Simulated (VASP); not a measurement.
# Pt3Pb (Pm-3m) in VASP: notebook, part 3 of 3

VASP 6.6.1.

## Step 5: Single point, r2SCAN

This run uses another cell than the first one, of 17.14 Å³/atom, 1.026 times its volume.

File POSCAR:

```
Pt3Pb
1.0
    4.0931985905      0.0000000000      0.0000000000
    0.0000000000      4.0931985905      0.0000000000
    0.0000000000      0.0000000000      4.0931985905
Pt Pb
3 1
Direct
    0.0000000000      0.5000000000      0.5000000000
    0.5000000000      0.0000000000      0.5000000000
    0.5000000000      0.5000000000      0.0000000000
    0.0000000000      0.0000000000      0.0000000000
```

File INCAR.step1:

```
SYSTEM = Pt3Pb
ALGO = Normal
EDIFF = 1E-4
ENCUT = 520
GGA = PE
ISMEAR = 0
LASPH = .True.
LCHARG = .False.
LREAL = .False.
LWAVE = .True.
NBANDS = 30
NELM = 80
PREC = Accurate
SIGMA = 0.1
```

File INCAR.step2:

```
SYSTEM = Pt3Pb
ALGO = Normal
EDIFF = 1E-7
ENCUT = 520
ISIF = 2
ISMEAR = 0
ISTART = 1
LASPH = .True.
LCHARG = .False.
LMIXTAU = .True.
LREAL = .False.
LWAVE = .False.
METAGGA = R2SCAN
NBANDS = 30
NELM = 80
PREC = Accurate
SIGMA = 0.1
```

File KPOINTS:

```
k-points
0
Gamma
  12 12 12
  0 0 0
```

Potentials or basis: VASP PAW PBE potentials, release 64 (Pt, Pb_d).

The run is started by

```bash
$ cat potpaw_PBE.64/Pt/POTCAR potpaw_PBE.64/Pb_d/POTCAR > POTCAR
$ cp INCAR.step1 INCAR
$ mpirun -np 1 vasp_std > vasp.out
$ cp INCAR.step2 INCAR
$ mpirun -np 1 vasp_std > vasp.out
```

OUTCAR:

```text
SYSTEM = Pt3Pb
   EDIFF = 1E-7
   ENCUT = 520
   ISIF = 2
   ISMEAR = 0
   ISTART = 1
   LASPH = .True.
   LREAL = .False.
   METAGGA = R2SCAN
   NELM = 80
   PREC = Accurate

 ion  position               nearest neighbor table
   1  0.000  0.500  0.500-   2 2.89   3 2.89   4 2.89   3 2.89   4 2.89   2 2.89   4 2.89   4 2.89
                             2 2.89   3 2.89   3 2.89   2 2.89
   2  0.500  0.000  0.500-   1 2.89   3 2.89   4 2.89   3 2.89   4 2.89   1 2.89   3 2.89   3 2.89
                             1 2.89   4 2.89   4 2.89   1 2.89
   3  0.500  0.500  0.000-   1 2.89   2 2.89   4 2.89   1 2.89   2 2.89   2 2.89   4 2.89   2 2.89
                             1 2.89   4 2.89   1 2.89   4 2.89
   4  0.000  0.000  0.000-   1 2.89   2 2.89   3 2.89   1 2.89   2 2.89   1 2.89   3 2.89   1 2.89
                             2 2.89   3 2.89   2 2.89   3 2.89

  LATTYP: Found a simple cubic cell.
 ALAT       =     4.0931985905

  Lattice vectors:

 A1 = (   4.0931985905,   0.0000000000,   0.0000000000)
 A2 = (   0.0000000000,   4.0931985905,   0.0000000000)
 A3 = (   0.0000000000,   0.0000000000,   4.0931985905)

Analysis of symmetry for initial positions (statically):
[... 177 lines left out ...]
 E-fermi :  10.7325     XC(G=0): -13.8823

 val. band max:       10.7291337378   @ k =   0.0833   0.0833   0.0000
 cond. band min:      10.7422663854   @ k =   0.5000   0.5000   0.3333
 fundamental gap:      0.0131326477
 Fermi energy:        10.7325224146

 k-point     1 :       0.0000    0.0000    0.0000
  band No.  band energies     occupation
      1      -7.2403      2.00000
      2      -7.2403      2.00000
      3      -7.1950      2.00000
      4      -7.1950      2.00000
      5      -7.1950      2.00000
      6      -1.8030      2.00000
[... 781 lines left out ...]
     29      19.2301      0.00000
     30      20.7809      0.00000

 [... further k-points ...]

------------------------ aborting loop because EDIFF is reached ----------------------------------------

  FORCE on cell =-STRESS in cart. coord.  units (eV):
  Direction    XX          YY          ZZ          XY          YZ          ZX
  --------------------------------------------------------------------------------------
  -------------------------------------------------------------------------------------
  Total        0.2715570      0.2715570      0.2715570     -0.0000000     -0.0000000      0.0000000
  in kB        6.3442913      6.3442913      6.3442913     -0.0000000     -0.0000000      0.0000000
  external PRESSURE =       6.3442913 kB  Pullay stress =       0.0000000 kB

 VOLUME and BASIS-vectors are now :
 -----------------------------------------------------------------------------
  energy-cutoff  :      520.00
  volume of cell :       68.58
      direct lattice vectors                 reciprocal lattice vectors
     4.093198591  0.000000000  0.000000000     0.244307716  0.000000000  0.000000000
     0.000000000  4.093198591  0.000000000     0.000000000  0.244307716  0.000000000
     0.000000000  0.000000000  4.093198591     0.000000000  0.000000000  0.244307716

 POSITION                                       TOTAL-FORCE (eV/Angst)
 -----------------------------------------------------------------------------------
      0.00000      2.04660      2.04660         0.000000      0.000000      0.000000
      2.04660      0.00000      2.04660         0.000000      0.000000      0.000000
      2.04660      2.04660      0.00000         0.000000      0.000000      0.000000
      0.00000      0.00000      0.00000         0.000000      0.000000      0.000000
 -----------------------------------------------------------------------------------
    total drift:                                0.000000      0.000000     -0.000000

  FREE ENERGIE OF THE ION-ELECTRON SYSTEM (eV)
  ---------------------------------------------------
  free  energy   TOTEN  =      -211.2337758380 eV

  energy  without entropy=     -211.2282694170  energy(sigma->0) =     -211.23102263
```

OSZICAR.step1:

```text
N       E                     dE             d eps       ncg     rms          rms(c)
DAV:   1     0.411949077573E+03    0.41195E+03   -0.21470E+04  5070   0.165E+03
DAV:   2     0.981877835174E+01   -0.40213E+03   -0.37896E+03  5430   0.428E+02
DAV:   3    -0.218765783322E+02   -0.31695E+02   -0.30185E+02  5734   0.121E+02
DAV:   4    -0.228289033510E+02   -0.95233E+00   -0.94878E+00  5794   0.199E+01
DAV:   5    -0.228633691601E+02   -0.34466E-01   -0.34461E-01  7032   0.416E+00    0.152E+01
DAV:   6    -0.222075655511E+02    0.65580E+00   -0.15967E+00  5712   0.870E+00    0.803E+00
DAV:   7    -0.221232452990E+02    0.84320E-01   -0.12774E-01  7024   0.406E+00    0.329E+00
DAV:   8    -0.221153396497E+02    0.79056E-02   -0.21008E-02  7038   0.113E+00    0.327E-01
DAV:   9    -0.221143101977E+02    0.10295E-02   -0.57875E-03  6660   0.925E-01    0.398E-02
DAV:  10    -0.221143041785E+02    0.60192E-05   -0.16015E-04  4102   0.181E-01
   1 F= -.22114304E+02 E0= -.22111339E+02  d E =-.592999E-02
```

Run time: 9.2 min. Hardware: 1 thread of AMD EPYC 9755, shared host; peak memory 0.24 GiB.

Results:

```
Free energy            : -211.2338 eV
Pressure               : 0.6 GPa
Band gap on the k mesh : zero (band 22 reaches 10.82 eV, above the bottom of band 23 at 10.37 eV)
```

Levels at points of the mesh, in eV from the Fermi level:
```
           k point  band 19  band 20  band 21  band 22  band 23  band 24  band 25  band 26
(0.00, 0.00, 0.00)    -0.89    -0.89    -0.49     0.08     0.08     0.08     1.54     6.28
(0.50, 0.00, 0.00)    -2.37    -2.32    -1.18     0.09     1.20     4.25     4.25     5.74
(0.50, 0.50, 0.00)    -2.27    -2.07    -1.81    -1.56     0.87     0.87     5.11     7.15
(0.50, 0.50, 0.50)    -1.96    -1.96    -0.47    -0.36    -0.36    -0.36    -0.09     3.60
```

Caveat: the PAW data sets were made with another functional, which shifts forces and pressure a little; spin-orbit coupling is left out, which moves the levels of the heavy elements.

## Step 6: The runs side by side

```tsv
task	cell	k mesh	cutoff (eV)	gap on the mesh (eV)	pressure (GPa)
single point	a = 4.058 Å, 4 atoms	4 × 4 × 4	520	none	6.1
single point	a = 4.093 Å, 4 atoms	4 × 4 × 4	520	none	0.6
relaxation of cell and atoms	relaxed from a = 4.058 Å, 4 atoms	4 × 4 × 4	600	none	-0.1
single point	a = 4.093 Å, 4 atoms	12 × 12 × 12	520	none	0.6
```

Alike in all rows: level r2SCAN; potentials or basis VASP PAW PBE potentials, release 64 (Pt, Pb_d); no spin polarisation; smearing gaussian 0.1 eV.

Caveats: some runs use coarse meshes; the PAW data sets were made with another functional, which shifts forces and pressure a little; spin-orbit coupling is left out, which moves the levels of the heavy elements.

Absolute energies hang on the potentials; compare differences alone.
